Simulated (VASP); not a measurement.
# CoSi with r2SCAN: from relaxation to properties, part 4 of 7

Wanted: the relaxed cell of CoSi and its properties. The start is a cell from a database of measured crystal structures.

VASP 6.6.1; r2SCAN, spin-polarised from a ferromagnetic start; plane waves and PAW (Co, Si).

So far. Step 3 (Second relaxation): It ends with a largest force of 0.008 eV/Å and a pressure of -0.07 GPa. The volume moved by under 0.01 %: the run met its threshold at the first step. Step 4 (Density, ELF and potential (r2SCAN)): In this run the pressure is -0.07 GPa, small enough to go on.

The database entry behind the starting cell differs from later determinations by our own check (0.1 to 0.3 % short, probably kX units), so it need not match the best structure at ambient conditions.

## Step 5: Bands along the symmetry lines (r2SCAN)

Levels along the symmetry lines show where the bands peak and cross; KPOINTS_OPT computes them in the converged potential.

INCAR

```
SYSTEM = CoSi
PREC = Accurate
ENCUT = 400
EDIFF = 1E-06
NELM = 100
ISMEAR = 0
SIGMA = 0.05
LREAL = .FALSE.
ALGO = Normal
METAGGA = R2SCAN
LASPH = .TRUE.
NBANDS = 55
ISPIN = 2
MAGMOM = 2 2 2 2 0 0 0 0
LMAXMIX = 4
LORBIT = 11
LWAVE = .FALSE.
LCHARG = .FALSE.
KPAR = 4
```

POSCAR

```
CoSi
1.0
    4.3819223928      0.0000000000      0.0000000000
    0.0000000000      4.3819223928      0.0000000000
    0.0000000000      0.0000000000      4.3819223928
Co Si
4 4
Direct
    0.1457834734      0.1457834734      0.1457834734
    0.3542165266      0.8542165266      0.6457834734
    0.6457834734      0.3542165266      0.8542165266
    0.8542165266      0.6457834734      0.3542165266
    0.8436127165      0.8436127165      0.8436127165
    0.6563872835      0.1563872835      0.3436127165
    0.3436127165      0.6563872835      0.1563872835
    0.1563872835      0.3436127165      0.6563872835
```

KPOINTS

```
Automatic mesh
0
Gamma
5 5 5
0 0 0
```

KPOINTS_OPT

```
Line mode
12
Line-mode
Reciprocal
  0.00000000   0.00000000   0.00000000 GAMMA
  0.00000000   0.50000000   0.00000000 X

  0.00000000   0.50000000   0.00000000 X
  0.50000000   0.50000000   0.00000000 M

  0.50000000   0.50000000   0.00000000 M
  0.00000000   0.00000000   0.00000000 GAMMA

  0.00000000   0.00000000   0.00000000 GAMMA
  0.50000000   0.50000000   0.50000000 R

  0.50000000   0.50000000   0.50000000 R
  0.00000000   0.50000000   0.00000000 X

  0.50000000   0.50000000   0.00000000 M
  0.50000000   0.50000000   0.50000000 R
```

The projector-augmented-wave data sets are Co and Si (PBE family, release 64).

Started as:

```bash
$ mpirun -np 4 vasp_std
```

What it wrote:

```text
[... set-up lines as in an earlier step ...]
 entering main loop
       N       E                     dE             d eps       ncg     rms          rms(c)
DAV:   1     0.292482689329E+03    0.29248E+03   -0.17026E+04  2427   0.928E+02
DAV:   2    -0.672587236396E+02   -0.35974E+03   -0.32320E+03  2420   0.248E+02
DAV:   3    -0.102195375224E+03   -0.34937E+02   -0.31808E+02  2649   0.853E+01
DAV:   4    -0.103210724636E+03   -0.10153E+01   -0.10090E+01  2865   0.151E+01
DAV:   5    -0.103244453600E+03   -0.33729E-01   -0.33720E-01  3391   0.223E+00    0.337E+01
DAV:   6    -0.104473321548E+03   -0.12289E+01   -0.48113E+01  2921   0.102E+02    0.312E+01
DAV:   7    -0.916032854167E+02    0.12870E+02   -0.23113E+01  2996   0.663E+01    0.837E+00
DAV:   8    -0.919892408013E+02   -0.38596E+00   -0.13101E+00  3448   0.714E+00    0.464E+00
DAV:   9    -0.919597866794E+02    0.29454E-01   -0.16986E-01  3413   0.417E+00    0.202E+00
DAV:  10    -0.919588425104E+02    0.94417E-03   -0.49660E-02  3282   0.166E+00    0.625E-01
DAV:  11    -0.919599911653E+02   -0.11487E-02   -0.52716E-03  3606   0.841E-01    0.284E-01
DAV:  12    -0.919607590057E+02   -0.76784E-03   -0.12424E-03  3459   0.354E-01    0.155E-01
DAV:  13    -0.919607989428E+02   -0.39937E-04   -0.20303E-04  3234   0.104E-01    0.688E-02
DAV:  14    -0.919608446452E+02   -0.45702E-04   -0.73371E-05  2988   0.897E-02    0.259E-02
DAV:  15    -0.919608541587E+02   -0.95136E-05   -0.86526E-06  2995   0.214E-02    0.104E-02
DAV:  16    -0.919608557131E+02   -0.15544E-05   -0.97588E-07  1688   0.848E-03    0.353E-03
DAV:  17    -0.919608557915E+02   -0.78392E-07   -0.31903E-07  1525   0.359E-03
   1 F= -.91960856E+02 E0= -.91960421E+02  d E =-.869184E-03  mag=    -0.0001
 Start KPOINTS_OPT (optional k-point list driver)
k-point batch [1-11\72]
       N       E                     dE             ncg
DAV:   1     0.919145870357E+04    0.46709E+04     2420
DAV:   2     0.528470106405E+04   -0.39068E+04     2428
DAV:   3     0.491402089330E+04   -0.37068E+03     2723
DAV:   4     0.490409274839E+04   -0.99281E+01     2856
DAV:   5     0.490372349469E+04   -0.36925E+00     3691
DAV:   6     0.490372088579E+04   -0.26089E-02     2912
DAV:   7     0.490372075883E+04   -0.12696E-03     3722
DAV:   8     0.490372075733E+04   -0.14997E-05     2536
DAV:   9     0.490372075719E+04   -0.13639E-06     1921
[...]
k-point batch [67-72\72]
       N       E                     dE             ncg
DAV:   1     0.121871616445E+05   -0.45198E+04     1320
DAV:   2     0.100214713767E+05   -0.21657E+04     1328
DAV:   3     0.981818425278E+04   -0.20329E+03     1477
DAV:   4     0.981209118894E+04   -0.60931E+01     1505
DAV:   5     0.981187913654E+04   -0.21205E+00     2003
DAV:   6     0.981187753088E+04   -0.16057E-02     1592
DAV:   7     0.981187745181E+04   -0.79072E-04     2003
DAV:   8     0.981187745078E+04   -0.10296E-05     1472
DAV:   9     0.981187745073E+04   -0.49651E-07      923
```

The job ended after 5.3 min (4 MPI ranks of Intel Xeon Platinum 8375C at 2.90GHz (Ice Lake), shared host; peak memory 1 GiB).

OUTCAR, selected parts (step 5):

```text
   k-points           NKPTS =     11   k-points in BZ     NKDIM =     11   number of bands    NBANDS=     55

   NELECT =      52.0000    total number of electrons

 E-fermi :  12.5544

 spin component 1
 k-point     1 :       0.0000    0.0000    0.0000
  band No.  band energies     occupation
    ...
     23      11.6661      1.00000
     24      11.6661      1.00000
     25      12.5418      0.63935
     26      12.5418      0.63935
     27      12.5418      0.63935
     28      15.4083      0.00000
     29      15.4083      0.00000
     30      15.4083      0.00000
     31      15.6885      0.00000
     32      15.6885      0.00000
    ...

 k-point     3 :       0.4000    0.0000    0.0000
  band No.  band energies     occupation
    ...
     22      11.4493      1.00000
     23      11.7614      1.00000
     24      11.8345      1.00000
     25      12.0497      1.00000
     26      12.1330      1.00000
     27      13.5169      0.00000
     28      13.8664      0.00000
     29      14.2638      0.00000
     30      14.3528      0.00000
     31      16.4682      0.00000
    ...

  Total       -0.0370783     -0.0370783     -0.0370783     -0.0000000      0.0000000      0.0000000
  in kB       -0.7060506     -0.7060506     -0.7060506     -0.0000000      0.0000000      0.0000000
  external PRESSURE =      -0.7060506 kB  Pullay stress =       0.0000000 kB

 POSITION                                       TOTAL-FORCE (eV/Angst)
 -----------------------------------------------------------------------------------
      0.63881      0.63881      0.63881         0.000236      0.000236      0.000236
      1.55215      3.74311      2.82977        -0.000236     -0.000236      0.000236
      2.82977      1.55215      3.74311         0.000236     -0.000236     -0.000236
      3.74311      2.82977      1.55215        -0.000236      0.000236     -0.000236
      3.69665      3.69665      3.69665         0.004869      0.004869      0.004869
      2.87624      0.68528      1.50568        -0.004869     -0.004869      0.004869
      1.50568      2.87624      0.68528         0.004869     -0.004869     -0.004869
      0.68528      1.50568      2.87624        -0.004869      0.004869     -0.004869
 -----------------------------------------------------------------------------------
    total drift:                                0.000000      0.000000      0.000000

  FREE ENERGIE OF THE ION-ELECTRON SYSTEM (eV)
  ---------------------------------------------------
  free  energy   TOTEN  =       -91.9608557915 eV

  energy  without entropy=      -91.9599866078  energy(sigma->0) =      -91.96042120

 magnetization (x)
# of ion       s       p       d       tot
------------------------------------------
    1       -0.000   0.000  -0.000  -0.000
    2       -0.000   0.000  -0.000  -0.000
    3       -0.000   0.000  -0.000  -0.000
    4       -0.000   0.000  -0.000  -0.000
    5        0.000   0.000   0.000   0.000
    6        0.000   0.000   0.000   0.000
    7        0.000   0.000   0.000   0.000
    8        0.000   0.000   0.000   0.000
--------------------------------------------------
tot          0.000   0.000  -0.000  -0.000

[... 14 parts as in an earlier step ...]

[... 7 further parts left out ...]
```

Numbers from this step:

```
bands    : 55
pressure : -0.07061 GPa
```

Both spin channels agree. The electronic bands at the labelled points (eV, zero at the Fermi level; # counts the bands kept):

| point | #22 | #23 | #24 | #25 | #26 | #27 | #28 | #29 |
| --- | --- | --- | --- | --- | --- | --- | --- | --- |
| Γ | -0.89 | -0.89 | -0.01 | -0.01 | -0.01 | 2.85 | 2.85 | 2.85 |
| 0.45 of the way | -0.87 | -0.74 | -0.34 | -0.17 | 0.70 | 1.95 | 1.97 | 2.21 |
| X | -0.73 | -0.73 | -0.53 | -0.53 | 1.08 | 1.08 | 1.70 | 1.70 |
| 0.55 of the way | -0.95 | -0.95 | -0.31 | -0.31 | 0.92 | 0.92 | 2.62 | 2.62 |
| M | -1.12 | -1.12 | -0.05 | -0.05 | 0.67 | 0.67 | 2.28 | 2.28 |
| 0.45 of the way | -0.98 | -0.79 | -0.56 | -0.19 | 0.89 | 1.74 | 2.26 | 2.36 |
| Γ | -0.89 | -0.89 | -0.01 | -0.01 | -0.01 | 2.85 | 2.85 | 2.85 |
| 0.45 of the way | -1.16 | -0.82 | -0.56 | -0.13 | 0.56 | 1.84 | 1.85 | 2.84 |
| R | -1.36 | -1.36 | -0.22 | -0.22 | -0.22 | -0.22 | 6.09 | 6.09 |
| 0.45 of the way | -1.11 | -1.11 | -0.38 | -0.38 | 0.65 | 0.65 | 3.02 | 3.02 |
| X | -0.73 | -0.73 | -0.53 | -0.53 | 1.08 | 1.08 | 1.70 | 1.70 |
| jump to M | -1.12 | -1.12 | -0.05 | -0.05 | 0.67 | 0.67 | 2.28 | 2.28 |
| 0.45 of the way | -1.18 | -1.18 | -0.26 | -0.26 | 0.35 | 0.35 | 3.37 | 3.37 |
| R | -1.36 | -1.36 | -0.22 | -0.22 | -0.22 | -0.22 | 6.09 | 6.09 |

Of the projections kept (Co, Si), the largest for each band there; the rest of the weight can lie on other orbitals:

| point | #22 | #23 | #24 | #25 | #26 | #27 | #28 | #29 |
| --- | --- | --- | --- | --- | --- | --- | --- | --- |
| Γ | Co 1.00 | Co 1.00 | Co 0.96 | Co 0.96 | Co 0.96 | Co 0.61 | Co 0.61 | Co 0.61 |
| X | Co 0.98 | Co 0.98 | Co 0.98 | Co 0.98 | Co 0.90 | Co 0.90 | Co 0.83 | Co 0.83 |
| M | Co 0.99 | Co 0.99 | Co 0.93 | Co 0.93 | Co 0.89 | Co 0.89 | Co 0.78 | Co 0.78 |
| Γ | Co 1.00 | Co 1.00 | Co 0.96 | Co 0.96 | Co 0.96 | Co 0.61 | Co 0.61 | Co 0.61 |
| R | Co 0.99 | Co 0.99 | Co 0.96 | Co 0.96 | Co 0.96 | Co 0.96 | Si 0.74 | Si 0.74 |
| X | Co 0.97 | Co 0.97 | Co 0.98 | Co 0.98 | Co 0.90 | Co 0.90 | Co 0.83 | Co 0.83 |

There is no gap at this level.

Of the bands kept, 2 cross the Fermi level on this path.

## Step 6: Density of states (r2SCAN)

Here the states are counted by energy and projected on the atoms. The mesh is finer than in the run before.

Edit INCAR of step 5 so:

```diff
@@ -5,3 +5,3 @@
 NELM = 100
-ISMEAR = 0
+ISMEAR = -5
 SIGMA = 0.05
@@ -19 +19,2 @@
 KPAR = 4
+NEDOS = 2001
```

POSCAR is that of step 5.

KPOINTS

```
Automatic mesh
0
Gamma
8 8 8
0 0 0
```

Started as:

```bash
$ mpirun -np 4 vasp_std
```

What it wrote:

```text
[... set-up lines as in an earlier step ...]
 entering main loop
       N       E                     dE             d eps       ncg     rms          rms(c)
DAV:   1     0.289235172541E+03    0.28924E+03   -0.16907E+04  9900   0.922E+02
DAV:   2    -0.679590373082E+02   -0.35719E+03   -0.31993E+03  9922   0.248E+02
DAV:   3    -0.102233419126E+03   -0.34274E+02   -0.31289E+02 10902   0.844E+01
DAV:   4    -0.103209991969E+03   -0.97657E+00   -0.97003E+00 11703   0.147E+01
DAV:   5    -0.103243029106E+03   -0.33037E-01   -0.33021E-01 14038   0.220E+00    0.337E+01
DAV:   6    -0.104408310452E+03   -0.11653E+01   -0.48327E+01 11953   0.102E+02    0.312E+01
DAV:   7    -0.916011690117E+02    0.12807E+02   -0.23191E+01 12238   0.664E+01    0.814E+00
DAV:   8    -0.919600984973E+02   -0.35893E+00   -0.12956E+00 13404   0.674E+00    0.484E+00
DAV:   9    -0.919528384911E+02    0.72600E-02   -0.20226E-01 14410   0.519E+00    0.194E+00
DAV:  10    -0.919578392198E+02   -0.50007E-02   -0.62482E-02 12293   0.188E+00    0.711E-01
DAV:  11    -0.919603834117E+02   -0.25442E-02   -0.63967E-03 15457   0.884E-01    0.318E-01
DAV:  12    -0.919606638583E+02   -0.28045E-03   -0.15814E-03 11494   0.278E-01    0.153E-01
DAV:  13    -0.919608458431E+02   -0.18198E-03   -0.28020E-04 14863   0.152E-01    0.699E-02
DAV:  14    -0.919608781882E+02   -0.32345E-04   -0.74867E-05 11584   0.599E-02    0.261E-02
DAV:  15    -0.919608912211E+02   -0.13033E-04   -0.12950E-05 13067   0.249E-02    0.125E-02
DAV:  16    -0.919608941684E+02   -0.29473E-05   -0.31494E-06 10370   0.143E-02    0.430E-03
DAV:  17    -0.919608950522E+02   -0.88384E-06   -0.34607E-07  6441   0.409E-03
   1 F= -.91960895E+02 E0= -.91960895E+02  d E =0.000000E+00  mag=    -0.0001
 -----------------------------------------------------------------------------
|                                                                             |
|           W    W    AA    RRRRR   N    N  II  N    N   GGGG   !!!           |
|           W    W   A  A   R    R  NN   N  II  NN   N  G    G  !!!           |
|           W    W  A    A  R    R  N N  N  II  N N  N  G       !!!           |
|           W WW W  AAAAAA  RRRRR   N  N N  II  N  N N  G  GGG   !            |
|           WW  WW  A    A  R   R   N   NN  II  N   NN  G    G                |
|           W    W  A    A  R    R  N    N  II  N    N   GGGG   !!!           |
|                                                                             |
|     Tetrahedron method does not include variations of the Fermi             |
|     occupations, so forces and stress will be inaccurate. We suggest        |
|     using a different smearing scheme ISMEAR = 1 or 2 for metals in         |
|     relaxations.                                                            |
|                                                                             |
 -----------------------------------------------------------------------------
```

Run time: 4.7 min. Hardware: 4 MPI ranks; peak memory 1.3 GiB; 19 min of CPU time.

From OUTCAR (step 6):

```text
   k-points           NKPTS =     45   k-points in BZ     NKDIM =     45   number of bands    NBANDS=     55

   NELECT =      52.0000    total number of electrons

 E-fermi :  12.5202

 spin component 1
 k-point     1 :       0.0000    0.0000    0.0000
  band No.  band energies     occupation
    ...
     21      11.5194      1.00000
     22      11.5194      1.00000
     23      11.6656      1.00000
     24      11.6656      1.00000
     25      12.5409      0.99116
     26      12.5409      0.10331
     27      12.5409      0.00000
     28      15.4078      0.00000
     29      15.4078      0.00000
     30      15.4078      0.00000
    ...

 k-point     2 :       0.1250    0.0000    0.0000
  band No.  band energies     occupation
    ...
     22      11.6371      1.00000
     23      11.6716      1.00000
     24      11.7039      1.00000
     25      12.3366      1.00022
     26      12.4930      1.06885
     27      12.8586      0.00000
     28      14.8586      0.00000
     29      14.9606      0.00000
     30      15.2073      0.00000
     31      15.3772      0.00000
    ...

  Total       -0.0318989     -0.0318989     -0.0318989      0.0000000      0.0000000      0.0000000
  in kB       -0.6074251     -0.6074251     -0.6074251      0.0000000      0.0000000      0.0000000
  external PRESSURE =      -0.6074251 kB  Pullay stress =       0.0000000 kB

 POSITION                                       TOTAL-FORCE (eV/Angst)
 -----------------------------------------------------------------------------------
      0.63881      0.63881      0.63881        -0.000219     -0.000219     -0.000219
      1.55215      3.74311      2.82977         0.000219      0.000219     -0.000219
      2.82977      1.55215      3.74311        -0.000219      0.000219      0.000219
      3.74311      2.82977      1.55215         0.000219     -0.000219      0.000219
      3.69665      3.69665      3.69665         0.004115      0.004115      0.004115
      2.87624      0.68528      1.50568        -0.004115     -0.004115      0.004115
      1.50568      2.87624      0.68528         0.004115     -0.004115     -0.004115
      0.68528      1.50568      2.87624        -0.004115      0.004115     -0.004115
 -----------------------------------------------------------------------------------
    total drift:                                0.000000      0.000000      0.000000

  FREE ENERGIE OF THE ION-ELECTRON SYSTEM (eV)
  ---------------------------------------------------
  free  energy   TOTEN  =       -91.9608950522 eV

  energy  without entropy=      -91.9608950522  energy(sigma->0) =      -91.96089505

[... 8 parts as in an earlier step ...]

[... 14 further parts left out ...]
```

With tetrahedra the forces and stress of a metal are not exact derivatives of the energy.

Numbers from this step:

| Quantity | Value |
| --- | --- |
| irreducible k points | 45 |
| Fermi energy | 12.52 eV |
| pressure | -0.06074 GPa |
| DOS at the Fermi level | 1.057 states/eV/cell |

The density of states has structure finer than the step of the table below, so its rows give means over 0.5 eV, whole bins alone (the curve runs from -12.0 to 3.66 eV). Peaks (eV: height): total -3.42: 11.6, -2.95: 20.3, -2.56: 11.5, -1.40: 12.4; Co d -2.95: 13.5, -1.40: 11.1, -0.46: 9.22, -0.31: 9.08; Si p -5.36: 0.911, -4.27: 1.18, -3.42: 0.916, -2.95: 0.967; Co p -5.36: 0.480, -4.27: 0.627, -3.42: 0.617, -2.95: 1.57; Si s -11.27: 0.603, -9.64: 0.657, -7.69: 0.411, 2.49: 0.431.

States under -12.0 eV and over 3.7 eV are left out; both spin channels agree and are summed. The density of states by energy, zero at the Fermi level; means over each step; values in states/eV/cell:

| energy (eV) | total | Co d | Si p | Co p | Si s | Co s |
| --- | --- | --- | --- | --- | --- | --- |
| -11.5 | 1.68 | 0.0536 | 0.0719 | 0.172 | 0.548 | 0.168 |
| -11.0 | 1.40 | 0.0616 | 0.0648 | 0.157 | 0.459 | 0.0985 |
| -10.5 | 0.564 | 0.0356 | 0.0304 | 0.0642 | 0.183 | 0.0291 |
| -10.0 | 1.03 | 0.0810 | 0.0880 | 0.0856 | 0.263 | 0.119 |
| -9.5 | 2.22 | 0.212 | 0.192 | 0.194 | 0.576 | 0.217 |
| -9.0 | 1.75 | 0.219 | 0.149 | 0.153 | 0.460 | 0.124 |
| -8.5 | 1.20 | 0.185 | 0.0988 | 0.104 | 0.318 | 0.0732 |
| -8.0 | 1.36 | 0.239 | 0.125 | 0.106 | 0.318 | 0.113 |
| -7.5 | 1.78 | 0.294 | 0.249 | 0.127 | 0.251 | 0.237 |
| -7.0 | 1.60 | 0.291 | 0.313 | 0.116 | 0.0755 | 0.211 |
| -6.5 | 2.88 | 0.643 | 0.566 | 0.218 | 0.117 | 0.307 |
| -6.0 | 2.84 | 0.715 | 0.548 | 0.239 | 0.101 | 0.286 |
| -5.5 | 2.64 | 0.774 | 0.489 | 0.259 | 0.0908 | 0.189 |
| -5.0 | 4.10 | 1.49 | 0.684 | 0.357 | 0.147 | 0.203 |
| -4.5 | 3.05 | 1.38 | 0.461 | 0.245 | 0.0837 | 0.0736 |
| -4.0 | 5.15 | 2.77 | 0.628 | 0.348 | 0.0902 | 0.100 |
| -3.5 | 7.02 | 4.44 | 0.565 | 0.371 | 0.0866 | 0.113 |
| -3.0 | 11.8 | 8.03 | 0.604 | 0.776 | 0.0549 | 0.153 |
| -2.5 | 9.07 | 6.83 | 0.477 | 0.346 | 0.0349 | 0.0580 |
| -2.0 | 7.68 | 6.23 | 0.286 | 0.232 | 0.0208 | 0.0285 |
| -1.5 | 10.8 | 9.61 | 0.146 | 0.144 | 0.0229 | 0.0208 |
| -1.0 | 9.41 | 8.41 | 0.114 | 0.197 | 0.0263 | 0.0207 |
| -0.5 | 6.21 | 5.48 | 0.143 | 0.158 | 0.0189 | 0.0317 |
| 0.0 | 3.06 | 2.61 | 0.106 | 0.0924 | 0.0143 | 0.0273 |
| 0.5 | 2.21 | 1.70 | 0.128 | 0.0923 | 0.0337 | 0.0269 |
| 1.0 | 3.16 | 2.20 | 0.247 | 0.172 | 0.0639 | 0.0485 |
| 1.5 | 1.78 | 1.17 | 0.143 | 0.0924 | 0.0883 | 0.0358 |
| 2.0 | 2.89 | 1.74 | 0.236 | 0.126 | 0.264 | 0.0694 |
| 2.5 | 3.85 | 1.99 | 0.398 | 0.186 | 0.350 | 0.156 |
| 3.0 | 3.33 | 1.46 | 0.417 | 0.164 | 0.286 | 0.195 |

The finer mesh and the other smearing move the Fermi level by -0.03 eV from the 5×5×5 run, a small shift, which tests the Fermi level alone. Of the states within 0.3 eV of the Fermi level, the largest shares in the PAW spheres are Co d 85 %. The rest lies in smaller channels or between the spheres.

(Part 4 of 7 ends here.)

[Lines on the potential files, build, host, timing and source positions are cut from VASP's logs without a mark.]

[Logs are printed without paths, hosts, clocks, repeated set-up lines and the standing remarks that a program may print on its own settings, such as how far it seeks lower states.]

[Hosts, paths, dates, database ids (printed as entryN), source tags and the programs' standing remarks are cut or masked in the printed files.]

[A measured line is paired with the nearest computed mode of its activity, which favours agreement.]

[In band tables of VASP the shares of atoms and orbitals are scaled to a sum of 1 inside the atoms' spheres.]
